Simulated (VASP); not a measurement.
# NaCa3 (I4/mmm) in VASP: a series of runs

Runs on NaCa3. Level: r2SCAN. Tasks: single point.

Everything below comes from runs of VASP 6.6.1. Logs are shortened: lines on timing, memory, paths and dates and some standing lists are left out, and cuts for length are marked.

## 1. The cell of the first run

It takes space group I4/mmm (No. 139, tetragonal). The conventional cell has a = 5.426 Å, b = 5.426 Å, c = 11.473 Å, α = 90.00°, β = 90.00°, γ = 90.00°. Within 5.0 Å of Na (site symmetry 4/mmm) lie 12 Ca at 3.84 to 3.95 Å. Ca (site symmetry -4m2) has 8 Ca at 3.84 to 3.95 Å and 4 Na at 3.95 Å within 5.0 Å. Ca (site symmetry 4/mmm) has 4 Na at 3.84 Å and 8 Ca at 3.95 Å within 5.0 Å.

## 2. Single point, r2SCAN

The input, POSCAR:

```
NaCa3
1.0
   -2.7130700000      2.7130700000      5.7366300000
    2.7130700000     -2.7130700000      5.7366300000
    2.7130700000      2.7130700000     -5.7366300000
Na Ca
1 3
Direct
    0.0000000000      0.0000000000      0.0000000000
    0.7500000000      0.2500000000      0.5000000000
    0.2500000000      0.7500000000      0.5000000000
    0.5000000000      0.5000000000      0.0000000000
```

The input, INCAR.step1:

```
PREC = Accurate
ENCUT = 520
ISMEAR = -1
SIGMA = 0.15
LREAL = False
LASPH = True
NELM = 80
NBANDS = 26
GGA = PE
ALGO = Normal
EDIFF = 1E-4
LWAVE = True
LCHARG = False
```

The input, INCAR.step2:

```
PREC = Accurate
ENCUT = 520
EDIFF = 1E-7
ISMEAR = -1
SIGMA = 0.15
LREAL = False
LASPH = True
NELM = 80
ALGO = Normal
ISIF = 2
LWAVE = False
LCHARG = False
METAGGA = R2SCAN
LMIXTAU = True
NBANDS = 26
ISTART = 1
```

The input, KPOINTS:

```
regular mesh
0
Gamma
  2 2 2
```

Potentials or basis: VASP PAW PBE potentials, release 64 (Na_pv, Ca_sv).

Run with:

```bash
> cat potpaw_PBE.64/Na_pv/POTCAR potpaw_PBE.64/Ca_sv/POTCAR > POTCAR
> cp INCAR.step1 INCAR
> mpirun -np 1 vasp_std > vasp.out
> cp INCAR.step2 INCAR
> mpirun -np 1 vasp_std > vasp.out
```

OUTCAR:

```text
PREC = Accurate
   ENCUT = 520
   EDIFF = 1E-7
   ISMEAR = -1
   LREAL = False
   LASPH = True
   NELM = 80
   ISIF = 2
   METAGGA = R2SCAN
   ISTART = 1

 ion  position               nearest neighbor table
   1  0.000  0.000  0.000-
   2  0.750  0.250  0.500-
   3  0.250  0.750  0.500-
   4  0.500  0.500  0.000-

  LATTYP: Found a body centered tetragonal cell.
 ALAT       =     5.4261400000
 C/A-ratio  =     2.1144423107

  Lattice vectors:

 A1 = (  -2.7130700000,   2.7130700000,   5.7366300000)
 A2 = (   2.7130700000,  -2.7130700000,   5.7366300000)
 A3 = (   2.7130700000,   2.7130700000,  -5.7366300000)

Analysis of symmetry for initial positions (statically):
=====================================================================
 Subroutine PRICEL returns:
 Original cell was already a primitive cell.

 Routine SETGRP: Setting up the symmetry group for a
 body centered tetragonal supercell.

 Subroutine GETGRP returns: Found 16 space group operations
 (whereof 16 operations were pure point group operations)
 out of a pool of 16 trial point group operations.

The static configuration has the point symmetry D_4h.

Analysis of symmetry for dynamics (positions and initial velocities):
=====================================================================
 Subroutine PRICEL returns:
 Original cell was already a primitive cell.

 Routine SETGRP: Setting up the symmetry group for a
 body centered tetragonal supercell.

 Subroutine GETGRP returns: Found 16 space group operations
 (whereof 16 operations were pure point group operations)
 out of a pool of 16 trial point group operations.

The dynamic configuration has the point symmetry D_4h.

 Subroutine INISYM returns: Found 16 space group operations
 (whereof 16 operations are pure point group operations),
 and found     1 'primitive' translations

----------------------------------------------------------------------------------------

                                     Primitive cell

  volume of cell :     168.9036

  direct lattice vectors                    reciprocal lattice vectors
    -2.713070000  2.713070000  5.736630000     0.000000000  0.184293070  0.087159186
     2.713070000 -2.713070000  5.736630000     0.184293070  0.000000000  0.087159186
     2.713070000  2.713070000 -5.736630000     0.184293070  0.184293070  0.000000000

  length of vectors
     6.901479653  6.901479653  6.901479653     0.203864316  0.203864316  0.260629759

  position of ions in fractional coordinates (direct lattice)
     0.000000000  0.000000000  0.000000000
     0.750000000  0.250000000  0.500000000
     0.250000000  0.750000000  0.500000000
     0.500000000  0.500000000  0.000000000

  ion indices of the primitive-cell ions
   primitive index   ion index
                 1           1
                 2           2
                 3           3
                 4           4

----------------------------------------------------------------------------------------

 KPOINTS: regular mesh

Automatic generation of k-mesh.
 Grid dimensions read from file:
 generate k-points for:    2    2    2

 Generating k-lattice:

  Cartesian coordinates                     Fractional coordinates (reciprocal lattice)
     0.000000000  0.092146535  0.043579593     0.500000000 -0.000000000  0.000000000
     0.092146535  0.000000000  0.043579593    -0.000000000  0.500000000  0.000000000
     0.092146535  0.092146535  0.000000000     0.000000000  0.000000000  0.500000000

  Length of vectors
     0.101932158  0.101932158  0.130314880

  Shift w.r.t. Gamma in fractional coordinates (k-lattice)
     0.000000000  0.000000000  0.000000000

 Subroutine IBZKPT returns following result:
 ===========================================

 Found      4 irreducible k-points:

 Following reciprocal coordinates:
            Coordinates               Weight
  0.000000  0.000000  0.000000      1.000000
  0.500000  0.000000  0.000000      4.000000
  0.500000  0.500000  0.000000      2.000000
  0.500000  0.500000  0.500000      1.000000
   k-points           NKPTS =      4   k-points in BZ     NKDIM =      4   number of bands    NBANDS=     26
   number of dos      NEDOS =    301   number of ions     NIONS =      4
   total plane-waves  NPLWV = 157464
   dimension x,y,z NGX =    54 NGY =   54 NGZ =   54
   dimension x,y,z NGXF=   108 NGYF=  108 NGZF=  108
   ions per type =               1   3
   NGX,Y,Z   is equivalent  to a cutoff of  13.01, 13.01, 13.01 a.u.
   NGXF,Y,Z  is equivalent  to a cutoff of  26.02, 26.02, 26.02 a.u.
 SYSTEM =  unknown system
   PREC   = accura    normal or accurate (medium, high low for compatibility)
   ISTART =      1    job   : 0-new  1-cont  2-samecut
   ICHARG =      0    charge: 1-file 2-atom 10-const
   ISPIN  =      1    spin polarized calculation?
   LNONCOLLINEAR =      F non collinear calculations
   LSORBIT =      F    spin-orbit coupling
   LASPH  =      T    aspherical Exc in radial PAW
   ENCUT  =  520.0 eV  38.22 Ry    6.18 a.u.  12.83 12.83 12.83*2*pi/ulx,y,z
   NELM   =     80;   NELMIN=  2; NELMDL=  0     # of ELM steps
   EDIFF  = 0.1E-06   stopping-criterion for ELM
   LREAL  =      F    real-space projection
   EDIFFG = 0.1E-05   stopping-criterion for IOM
   NSW    =      0    number of steps for IOM
   IBRION =     -1    ionic relax: 0-MD 1-quasi-New 2-CG
   NFREE  =      0    steps in history (QN), initial steepest desc. (CG)
   ISIF   =      2    stress and relaxation
   ISYM   =      2    0-nonsym 1-usesym 2-fastsym
   POTIM  = 0.5000    time-step for ionic-motion
   TEBEG  =    0.0;   TEEND  =   0.0 temperature during run
   PSTRESS=    0.0 pullay stress
   NELECT =      37.0000    total number of electrons
   NUPDOWN=      -1.0000    fix difference up-down
   EMIN   =  10.00;   EMAX   =-10.00  energy-range for DOS
   EFERMI =   0.00;   METHOD = LEGACY
   ISMEAR =    -1;   SIGMA  =   0.15  broadening in eV -4-tet -1-fermi 0-gaus
   EFERMI_NEDOS =   21; number of points for ismear=-14 and -15
   IALGO  =     38    algorithm
   IMIX   =      4    mixing-type and parameters
     AMIX     =   0.40;   BMIX     =  1.00
     AMIX_MAG =   1.60;   BMIX_MAG =  1.00
  volume/ion in A,a.u.               =      42.23       284.95
  Fermi-wavevector in a.u.,A,eV,Ry     =   0.986876  1.864925 13.251036  0.973924
  Thomas-Fermi vector in A             =   2.118289
   LORBIT       =      0    0 simple, 1 ext, 2 COOP (PROOUT), +10 PAW based schemes
   METAGGA = R2SCAN    functional components
   LHFCALC =     F    Hartree Fock is set to
   AEXX    =    0.0000 exact exchange contribution
   IVDW    =     0    specifies the selected vdW correction
   LEPSILON=     F    determine dielectric tensor
   LRPA    =     F    only Hartree local field effects (RPA)
 non-spin polarized calculation
  energy-cutoff  :      520.00
  volume of cell :      168.90
 maximum number of plane-waves:      4562
 NGX is ok and might be reduce to    54
   NGX = 25   NGY = 25   NGZ = 25

 number of electron      37.0000004 magnetization

 Free energy of the ion-electron system (eV)
  ---------------------------------------------------
  ext. energy  EPLUGINS =         0.00000000
  ---------------------------------------------------
  free energy    TOTEN  =       -24.55435465 eV

  energy without entropy =      -24.18460197  energy(sigma->0) =      -24.36947831

 E-fermi :   1.3706     XC(G=0):  -7.8508

 val. band max:        1.3444517040   @ k =   0.0000   0.0000   0.0000
 cond. band min:       1.4154163822   @ k =   0.5000   0.5000   0.0000
 fundamental gap:      0.0709646782
 Fermi energy:         1.3705664577

 k-point     1 :       0.0000    0.0000    0.0000
  band No.  band energies     occupation
      1     -42.5481      2.00000
      2     -42.4769      2.00000
      3     -42.4653      2.00000
      4     -23.8305      2.00000
      5     -23.8305      2.00000
      6     -23.8168      2.00000
[... 18 lines left out ...]
     25       2.8347      0.00012
     26       4.4039      0.00000

 k-point     2 :       0.5000    0.0000    0.0000
  band No.  band energies     occupation
      1     -42.5476      2.00000
      2     -42.4713      2.00000
      3     -42.4712      2.00000
      4     -23.8306      2.00000
      5     -23.8303      2.00000
      6     -23.8167      2.00000
[... 18 lines left out ...]
     25       3.7970      0.00000
     26       3.8310      0.00000

 k-point     3 :       0.5000    0.5000    0.0000
  band No.  band energies     occupation
      1     -42.5475      2.00000
      2     -42.4713      2.00000
      3     -42.4713      2.00000
      4     -23.8310      2.00000
      5     -23.8309      2.00000
      6     -23.8167      2.00000
[... 18 lines left out ...]
     25       3.9090      0.00000
     26       3.9901      0.00000

 k-point     4 :       0.5000    0.5000    0.5000
  band No.  band energies     occupation
      1     -42.5476      2.00000
      2     -42.4774      2.00000
      3     -42.4653      2.00000
      4     -23.8306      2.00000
      5     -23.8305      2.00000
      6     -23.8166      2.00000
[... 18 lines left out ...]
     25       3.7989      0.00000
     26       4.1220      0.00000

------------------------ aborting loop because EDIFF is reached ----------------------------------------

  FORCE on cell =-STRESS in cart. coord.  units (eV):
  Direction    XX          YY          ZZ          XY          YZ          ZX
  --------------------------------------------------------------------------------------
  -------------------------------------------------------------------------------------
  Total       -0.4809271     -0.4809271      0.8946842      0.0000000     -0.0000000      0.0000000
  in kB       -4.5619554     -4.5619554      8.4867526      0.0000000     -0.0000000      0.0000000
  external PRESSURE =      -0.2123861 kB  Pullay stress =       0.0000000 kB

 VOLUME and BASIS-vectors are now :
 -----------------------------------------------------------------------------
  energy-cutoff  :      520.00
  volume of cell :      168.90
      direct lattice vectors                 reciprocal lattice vectors
    -2.713070000  2.713070000  5.736630000     0.000000000  0.184293070  0.087159186
     2.713070000 -2.713070000  5.736630000     0.184293070  0.000000000  0.087159186
     2.713070000  2.713070000 -5.736630000     0.184293070  0.184293070  0.000000000

 POSITION                                       TOTAL-FORCE (eV/Angst)
 -----------------------------------------------------------------------------------
      0.00000      0.00000      0.00000         0.000000      0.000000     -0.000000
      0.00000      2.71307      2.86831         0.000000      0.000000      0.000000
      2.71307      0.00000      2.86831        -0.000000     -0.000000      0.000000
      0.00000      0.00000      5.73663         0.000000      0.000000     -0.000000
 -----------------------------------------------------------------------------------
    total drift:                                0.000000      0.000000      0.000000

  FREE ENERGIE OF THE ION-ELECTRON SYSTEM (eV)
  ---------------------------------------------------
  free  energy   TOTEN  =       -24.5543546509 eV

  energy  without entropy=      -24.1846019668  energy(sigma->0) =      -24.36947831
```

It took 2.8 min on 1 thread of Intel Xeon 6975P-C (Granite Rapids), shared host; peak memory 0.42 GiB.

Results:

```
Free energy            : -24.5544 eV
Pressure               : 0.0 GPa
Band gap on the k mesh : zero (an odd number of electrons rules out a gap without spin polarisation)
```

Levels at points of the mesh, in eV from the Fermi level:
| k point | band 14 | band 15 | band 16 | band 17 | band 18 | band 19 | band 20 | band 21 | band 22 | band 23 |
| --- | --- | --- | --- | --- | --- | --- | --- | --- | --- | --- |
| (0.00, 0.00, 0.00) | -23.89 | -23.89 | -3.95 | -0.03 | 0.34 | 0.89 | 1.09 | 1.09 | 1.18 | 1.34 |
| (0.50, 0.00, 0.00) | -23.93 | -23.92 | -2.30 | -2.07 | -0.23 | -0.07 | 1.04 | 1.19 | 1.54 | 1.65 |
| (0.50, 0.50, 0.00) | -23.89 | -23.89 | -1.27 | -1.15 | -0.49 | -0.46 | -0.07 | 0.04 | 1.14 | 1.67 |
| (0.50, 0.50, 0.50) | -23.90 | -23.90 | -2.76 | -2.51 | -0.08 | 0.45 | 1.25 | 1.25 | 1.43 | 1.43 |

Caveat: the k points lie up to 0.64 Å⁻¹ apart, too coarse for converged energies and pressures of a metal; the PAW data sets were made with another functional, which shifts forces and pressure a little.

## 3. Single point, r2SCAN

POSCAR is that of step 2.

The input, INCAR.step1:

```
PREC     = Accurate       # precision mode
ENCUT    = 520            # plane-wave cutoff, eV
ISMEAR   = -1             # smearing method
SIGMA    = 0.15           # smearing width, eV
LREAL    = F              # projectors in reciprocal space
LASPH    = T              # aspherical terms in the spheres
NELM     = 60             # most SCF steps
NBANDS   = 26             # bands
GGA      = PE             # functional
ALGO     = Normal         # electronic algorithm
EDIFF    = 1E-4           # SCF threshold, eV
LWAVE    = T              # write WAVECAR
LCHARG   = F              # write CHGCAR
```

The input, INCAR.step2:

```
PREC     = Accurate       # precision mode
ENCUT    = 520            # plane-wave cutoff, eV
EDIFF    = 1E-7           # SCF threshold, eV
ISMEAR   = -1             # smearing method
SIGMA    = 0.15           # smearing width, eV
LREAL    = F              # projectors in reciprocal space
LASPH    = T              # aspherical terms in the spheres
NELM     = 60             # most SCF steps
ALGO     = Normal         # electronic algorithm
ISIF     = 2              # what is computed and relaxed
LWAVE    = F              # write WAVECAR
LCHARG   = T              # write CHGCAR
METAGGA  = R2SCAN         # meta-GGA
LMIXTAU  = T            
LELF     = T              # ELF
LVHAR    = T            
NBANDS   = 26             # bands
ISTART   = 1
```

The input, KPOINTS:

```
Automatic mesh
0
Gamma
  3 3 3
```

Potentials or basis: VASP PAW PBE potentials, release 64 (Na_pv, Ca_sv).

Run with:

```bash
> cat potpaw_PBE.64/Na_pv/POTCAR potpaw_PBE.64/Ca_sv/POTCAR > POTCAR
> cp INCAR.step1 INCAR
> mpirun -np 1 vasp_std > vasp.out
> cp INCAR.step2 INCAR
> mpirun -np 1 vasp_std > vasp.out
```

It took 3.1 min on 1 thread of Intel Xeon 6975P-C (Granite Rapids), shared host; peak memory 0.42 GiB.

It converged, with:

```yaml
Free_energy: -24.5497 eV
Pressure: 0.0 GPa
Band_gap_on_the_k_mesh: zero (an odd number of electrons rules out a gap without spin polarisation)
```

Stress tensor (GPa, compression positive):
```
-0.17  0.00  0.00
 0.00 -0.17  0.00
 0.00  0.00  0.44
```

Levels at points of the mesh, in eV from the Fermi level:
```
           k point  band 16  band 17  band 18  band 19  band 20  band 21
(0.00, 0.00, 0.00)    -4.04    -0.13     0.23     0.79     0.99     0.99
```

Caveat: the k points lie up to 0.43 Å⁻¹ apart, too coarse for converged energies and pressures of a metal; the PAW data sets were made with another functional, which shifts forces and pressure a little.

## 4. Single point, r2SCAN

POSCAR is that of step 3.

The input, INCAR.step1:

```
PREC = Accurate
ENCUT = 520
ISMEAR = -1
SIGMA = 0.15
LREAL = F
LASPH = T
NELM = 100
NBANDS = 26
GGA = PE
ALGO = Normal
EDIFF = 1E-4
LWAVE = T
LCHARG = F
```

The input, INCAR.step2:

```
PREC = Accurate
ENCUT = 520
EDIFF = 1E-7
ISMEAR = -1
SIGMA = 0.15
LREAL = F
LASPH = T
NELM = 100
ALGO = Normal
ISIF = 2
LWAVE = F
LCHARG = F
METAGGA = R2SCAN
LMIXTAU = T
NBANDS = 26
ISTART = 1
```

The input, KPOINTS:

```
Automatic mesh
0
Gamma
  4 4 4
```

Run with:

```bash
> cat potpaw_PBE.64/Na_pv/POTCAR potpaw_PBE.64/Ca_sv/POTCAR > POTCAR
> cp INCAR.step1 INCAR
> mpirun -np 1 vasp_std > vasp.out
> cp INCAR.step2 INCAR
> mpirun -np 1 vasp_std > vasp.out
```

Wall time 5.3 min (1 thread of Intel Xeon 6975P-C (Granite Rapids), shared host); peak memory 0.44 GiB.

Results (log left out):

```
Free energy            : -24.5158 eV
Pressure               : 0.0 GPa
Band gap on the k mesh : zero (an odd number of electrons rules out a gap without spin polarisation)
```

Levels at points of the mesh, in eV from the Fermi level:
| k point | band 14 | band 15 | band 16 | band 17 | band 18 | band 19 | band 20 | band 21 | band 22 | band 23 |
| --- | --- | --- | --- | --- | --- | --- | --- | --- | --- | --- |
| (0.00, 0.00, 0.00) | -24.08 | -24.08 | -4.08 | -0.17 | 0.18 | 0.74 | 0.94 | 0.94 | 1.04 | 1.18 |
| (0.50, 0.00, 0.00) | -24.11 | -24.10 | -2.44 | -2.21 | -0.38 | -0.21 | 0.88 | 1.04 | 1.39 | 1.49 |
| (0.50, 0.50, 0.00) | -24.07 | -24.07 | -1.41 | -1.29 | -0.63 | -0.61 | -0.22 | -0.08 | 0.98 | 1.52 |
| (0.50, 0.50, 0.50) | -24.08 | -24.08 | -2.91 | -2.64 | -0.24 | 0.31 | 1.09 | 1.09 | 1.28 | 1.28 |

Caveat: the PAW data sets were made with another functional, which shifts forces and pressure a little.

## 5. Overview

```tsv
k mesh	gap on the mesh (eV)	pressure (GPa)
2 × 2 × 2	none	0.0
3 × 3 × 3	none	0.0
4 × 4 × 4	none	0.0
```

Alike in all rows: task single point; level r2SCAN; potentials or basis VASP PAW PBE potentials, release 64 (Na_pv, Ca_sv); no spin polarisation; cell as given; cutoff (eV) 520; smearing fermi-dirac 0.15 eV.

Caveats: some runs use coarse meshes; the PAW data sets were made with another functional, which shifts forces and pressure a little.

Total energies depend on the potentials used, so only differences within one code and one set of settings carry meaning.

The gap in the log of VASP goes by the Fermi energy; the results here count the filled bands.